# The cell edges of θ-Al₂Cu

θ-Al₂Cu is the tetragonal compound (I4/mcm) that forms in aluminium–copper alloys and influences their strength. Its cell edges identify it in a diffraction pattern and help decide how well a precipitate fits the surrounding aluminium.

The measured edges are quoted in "Crystal Structures of Al2Cu Revisited: Understanding Existing Phases and Exploring Other Potential Phases" (2019, doi:10.3390/met9101037), which takes them from an earlier structure refinement.

| quantity, as the paper describes it | measured | unit | conditions | method | source |
| --- | --- | --- | --- | --- | --- |
| a of theta-Al2Cu | 6.067 ± 0.001 | Å | – | diffraction, quoted from earlier work | earlier work, as cited there |
| c of theta-Al2Cu | 4.877 ± 0.001 | Å | – | diffraction, quoted from earlier work | earlier work, as cited there |

The stated errors are smaller than the spread between determinations. The paper also cites an older cell with a = 6.052 and c = 4.878 Å, and an early powder cell, its structure since rejected, that corresponds to 6.053 and 4.80 Å. Its own X-ray work on a twinned crystal gave an averaged pseudo cell when about a quarter of the reflections was neglected. The edges of that cell are 4.279 and 2.4337 Å in one place, 4.275 and 2.431 Å in another; the first pair corresponds to 6.051 and 4.867 Å in the θ setting.

## The target

A mean miss of 0.5 % or less over the two edges is enough. The calculations hold the nuclei still, whereas zero-point motion and room temperature, assumed here for the measurement, lengthen a lattice by roughly 0.1 to 0.5 %, a range recalled rather than computed here. A closer match would not test the functional.

The climb has three rungs, all run with VASP. The first tries PBE with a small basis and few k-points. The second converges both far better but uses LDA, the simplest functional. The third keeps those settings and returns to PBE, whose gradient correction should loosen LDA's bonds.

| quantity | unit | measured | PBE, coarse k mesh, 300 eV: value, miss | LDA: value, miss | PBE: value, miss |
| --- | --- | --- | --- | --- | --- |
| lattice constant a | Å | 6.067 ± 0.001 | 6.092, +0.025 (+0.4 %) | 5.935, −0.132 (−2.2 %) | 6.053, −0.014 (−0.2 %) |
| lattice constant c | Å | 4.877 ± 0.001 | 4.775, −0.102 (−2.1 %) | 4.795, −0.082 (−1.7 %) | 4.890, +0.013 (+0.3 %) |

## First rung: PBE, 300 eV, 5×5×5 mesh

The mean miss is 1.3 %, so the target is not met. The volume is only 1.3 % too small, which hides a distorted shape: a is too long and c much too short. PBE does not usually distort a simple metal in this way, so the settings are suspect. The next rung should restore the shape.

## Second rung: LDA, 600 eV, 10×10×10 mesh

The shape recovers, with c/a rising from 0.784 to 0.808 against 0.804 measured. Now both edges are too short, by 1.9 % on average, and the volume is 5.9 % too small. Allowing for nuclear motion would still leave more than 1 % on each edge, which is LDA's familiar overbinding. The two relaxations took about 18 CPU minutes.

## Third rung: PBE, 600 eV, 10×10×10 mesh

The mean miss falls to about 0.25 %, and the climb stops here. The two relaxations took about 22 CPU minutes, a cost not distinguishable from LDA's on shared hosts.

The second of them is shown below. `ISIF = 3` frees cell and atoms together, and `ENCUT` and the k-point lines set the convergence. The cell is the primitive one of a body-centred lattice, so its vector components are half edges: doubling 3.026 and 2.445 Å gives the tabled values.

The input:

```
=== INCAR ===
  ALGO = Normal
  EDIFF = 1E-7
  EDIFFG = -0.005
  ENCUT = 600
  GGA = PE
  IBRION = 2
  ISIF = 3
  ISMEAR = 1
  KPAR = 2
  LASPH = True
  LCHARG = False
  LREAL = False
  LWAVE = False
  NELM = 80
  NSW = 90
  PREC = Accurate
  SIGMA = 0.1
=== KPOINTS ===
k-points
0
Gamma
  10 10 10
=== POSCAR ===
Al2Cu
1.0
   -3.0275083754      3.0275083754      2.4458010926
    3.0275083754     -3.0275083754      2.4458010926
    3.0275083754      3.0275083754     -2.4458010926
  Al              Cu
     4     2
Direct
     0.6587537314743181    0.1587537314743183    0.8175074629486437
     0.1587537314743183    0.3412462685256817    0.5000000000000000
     0.3412462685256817    0.8412462685256819    0.1824925370513564
     0.8412462685256819    0.6587537314743181    0.5000000000000000
     0.2500000000000000    0.2500000000000000    0.0000000000000000
     0.7500000000000000    0.7500000000000000    0.0000000000000000
=== PAW datasets ===
Al Cu (PBE set)
[the cell comes from an earlier relaxation]
```

Run as:

```
mpirun -np 2 vasp_std > vasp.out
```

Output ([...] marks what is left out):

```
--- OSZICAR ---
   1 F= -.23385193E+02 E0= -.23385389E+02  d E =-.233852E+02
   2 F= -.23384951E+02 E0= -.23385128E+02  d E =0.242255E-03
   3 F= -.23385200E+02 E0= -.23385391E+02  d E =-.721030E-05
--- OUTCAR ---
 The point group associated with its full space group is D_4h.
 Subroutine INISYM returns: Found 16 space group operations
 Found    102 irreducible k-points:
[...]
  in kB        0.4387160      0.4387160      0.2713169      0.0000000      0.0000000      0.0000000
  external PRESSURE =       0.3829163 kB  Pullay stress =       0.0000000 kB
[...]
 VOLUME and BASIS-vectors are now :
  energy-cutoff  :      600.00
  volume of cell :       89.58
      direct lattice vectors                 reciprocal lattice vectors
    -3.026454791  3.026454791  2.444889492     0.000000000  0.165209803  0.204508221
     3.026454791 -3.026454791  2.444889492     0.165209803  0.000000000  0.204508221
     3.026454791  3.026454791 -2.444889492     0.165209803  0.165209803  0.000000000
[...]
 POSITION                                       TOTAL-FORCE (eV/Angst)
      0.96098      3.98743      0.00000         0.003229      0.003229      0.000000
      2.06547      0.96098      0.00000        -0.003229      0.003229      0.000000
      2.06547     -0.96098      2.44489        -0.003229     -0.003229     -0.000000
      0.96098      2.06547      2.44489         0.003229     -0.003229      0.000000
      0.00000      0.00000      1.22244         0.000000      0.000000     -0.000000
      0.00000      0.00000      3.66733         0.000000      0.000000     -0.000000
[...]
  FREE ENERGIE OF THE ION-ELECTRON SYSTEM (eV)
  free  energy   TOTEN  =       -23.3852004739 eV
  energy  without entropy=      -23.3857726867  energy(sigma->0) =      -23.38539121
[...]
 reached required accuracy - stopping structural energy minimisation
[...]
```

Time: 3 min of wall time (6.1 min of CPU time) on 2 MPI ranks of Intel Xeon 6975P-C (Granite Rapids), shared host; peak memory 0.37 GiB.

Is the agreement earned? Partly. With nuclear motion taken out of the measured edges, PBE's a would lie between 0.1 % too short and 0.3 % too long, and its c would be 0.4 to 0.8 % too long. The mean miss would then run from about 0.25 % to just over 0.5 %, so at the upper end the target would be narrowly missed. The near-perfect volume, only 0.2 % too small, thus owes something to PBE's slight stretching of the lattice standing in for the missing expansion.

The first relaxation of the lowest rung shows what went wrong there. It starts from the measured edges and leaves them at once, gaining 0.027 eV per six atoms as c shrinks; a second relaxation carried it slightly further, to the tabled cell.

Input:

```
=== INCAR ===
ALGO = Normal ; EDIFF = 1E-6
EDIFFG = -0.01 ; ENCUT = 300
GGA = PE ; IBRION = 2
ISIF = 3 ; ISMEAR = 1
KPAR = 2 ; LASPH = T
LCHARG = F ; LREAL = F
LWAVE = F ; NELM = 80
NSW = 90 ; PREC = Accurate
SIGMA = 0.1
=== KPOINTS ===
k-points
0
Gamma
  5 5 5
=== POSCAR ===
Al2Cu
1.0
   -3.0335000000      3.0335000000      2.4385000000
    3.0335000000     -3.0335000000      2.4385000000
    3.0335000000      3.0335000000     -2.4385000000
Al Cu
4 2
Direct
    0.6581000000      0.1581000000      0.8162000000
    0.1581000000      0.3419000000      0.5000000000
    0.3419000000      0.8419000000      0.1838000000
    0.8419000000      0.6581000000      0.5000000000
    0.2500000000      0.2500000000      0.0000000000
    0.7500000000      0.7500000000      0.0000000000
=== PAW datasets ===
Al Cu (PBE set)
```

Run as:

```
mpirun -np 2 vasp_std > vasp.out
```

Printed output ([...] marks what is left out):

```
--- OSZICAR ---
   1 F= -.23299878E+02 E0= -.23298880E+02  d E =-.232999E+02
   2 F= -.23326659E+02 E0= -.23327088E+02  d E =-.267818E-01
   3 F= -.23327330E+02 E0= -.23328133E+02  d E =-.274528E-01
--- OUTCAR ---
 The point group associated with its full space group is D_4h.
 Subroutine INISYM returns: Found 16 space group operations
 Found     18 irreducible k-points:
[...]
  in kB        0.6096706      0.6096706     -0.4751966      0.0000000      0.0000000     -0.0000000
  external PRESSURE =       0.2480482 kB  Pullay stress =       0.0000000 kB
[...]
 VOLUME and BASIS-vectors are now :
  energy-cutoff  :      300.00
  volume of cell :       88.68
      direct lattice vectors                 reciprocal lattice vectors
    -3.045030298  3.045030298  2.390963019     0.000000000  0.164201979  0.209120758
     3.045030298 -3.045030298  2.390963019     0.164201979  0.000000000  0.209120758
     3.045030298  3.045030298 -2.390963019     0.164201979  0.164201979  0.000000000
[...]
 POSITION                                       TOTAL-FORCE (eV/Angst)
      0.96450      4.00953     -0.00000        -0.006192     -0.006192     -0.000000
      2.08054      0.96450      0.00000         0.006192     -0.006192      0.000000
      2.08054     -0.96450      2.39096         0.006192      0.006192      0.000000
      0.96450      2.08054      2.39096        -0.006192      0.006192      0.000000
      0.00000      0.00000      1.19548        -0.000000      0.000000      0.000000
      0.00000      0.00000      3.58644        -0.000000      0.000000      0.000000
[...]
  FREE ENERGIE OF THE ION-ELECTRON SYSTEM (eV)
  free  energy   TOTEN  =       -23.3273303401 eV
  energy  without entropy=      -23.3297368453  energy(sigma->0) =      -23.32813251
[...]
 reached required accuracy - stopping structural energy minimisation
[...]
```

It took 17 s of wall time (28 s of CPU time) on 2 MPI ranks of Intel Xeon Platinum 8488C (Sapphire Rapids), shared host; peak memory 0.14 GiB.

The run reports that it reached the required accuracy, but this concerns forces and energies at the chosen settings, not the settings themselves. Too small a basis mainly adds a nearly uniform squeeze, which cannot lengthen a while shortening c. That argues for the mesh, with 18 irreducible k-points here against 102 above, as the main culprit. A relaxation at 600 eV with the 5×5×5 mesh would separate the two.

## The other levels

Two more functionals were run at the denser settings, and neither lacks a row.

| quantity | unit | measured | PBE+D3(BJ): value, miss | PBEsol: value, miss |
| --- | --- | --- | --- | --- |
| lattice constant a | Å | 6.067 ± 0.001 | 5.962, −0.105 (−1.7 %) | 5.994, −0.073 (−1.2 %) |
| lattice constant c | Å | 4.877 ± 0.001 | 4.818, −0.059 (−1.2 %) | 4.838, −0.039 (−0.8 %) |

PBEsol misses by 1.0 % on average and PBE+D3(BJ) by 1.5 %, both with edges too short. The dispersion term shortens PBE's a by 0.091 Å and its c by 0.072 Å. In a metal this is probably too much attraction, because the conduction electrons screen the pairwise forces that the term adds. PBE's lead over PBEsol is less secure than the table suggests: if nuclear motion lengthens the lattice by the full 0.5 %, the two come out level, and that end of the range is the likelier one, since aluminium and copper themselves are recalled to expand by at least as much. Any larger expansion would put PBEsol ahead and PBE clearly outside the target. Relaxations with AM05 and RPBE were planned but did not finish in time.

## What remains open

All four calculations on the denser mesh give c/a close to 0.808, above the measured 0.804, although their volumes differ by several per cent. A fault shared so evenly is unlikely to come from the choice among these functionals, though an error common to all of them cannot be ruled out. The older cited cell would roughly halve the gap, but the paper's pseudo cell gives 0.804 again.

Thermal expansion would have to lengthen a by about 0.5 % more than c, which would use up the whole allowance on one axis. Stacking faults act the wrong way: in the paper's own PBE calculations, variants with altered aluminium stacking have a = 6.047 and 6.008 Å but c stretched to about 5.03 and 5.15 Å per θ-type repeat. A departure from the ideal composition could alter the shape, but that is conjecture.

The largest doubt is therefore whether the shape is converged. The stress left in the final PBE cell differs between the axes by only about 0.02 GPa, far too little to matter, but it was computed on the same 10×10×10 mesh that all four calculations share. The lowest rung showed how strongly c/a can respond to coarse settings. Until the PBE relaxation is repeated on a clearly denser mesh, the excess in c/a cannot be assigned to the calculation or to the crystal.

Results with r2SCAN are not shown here.
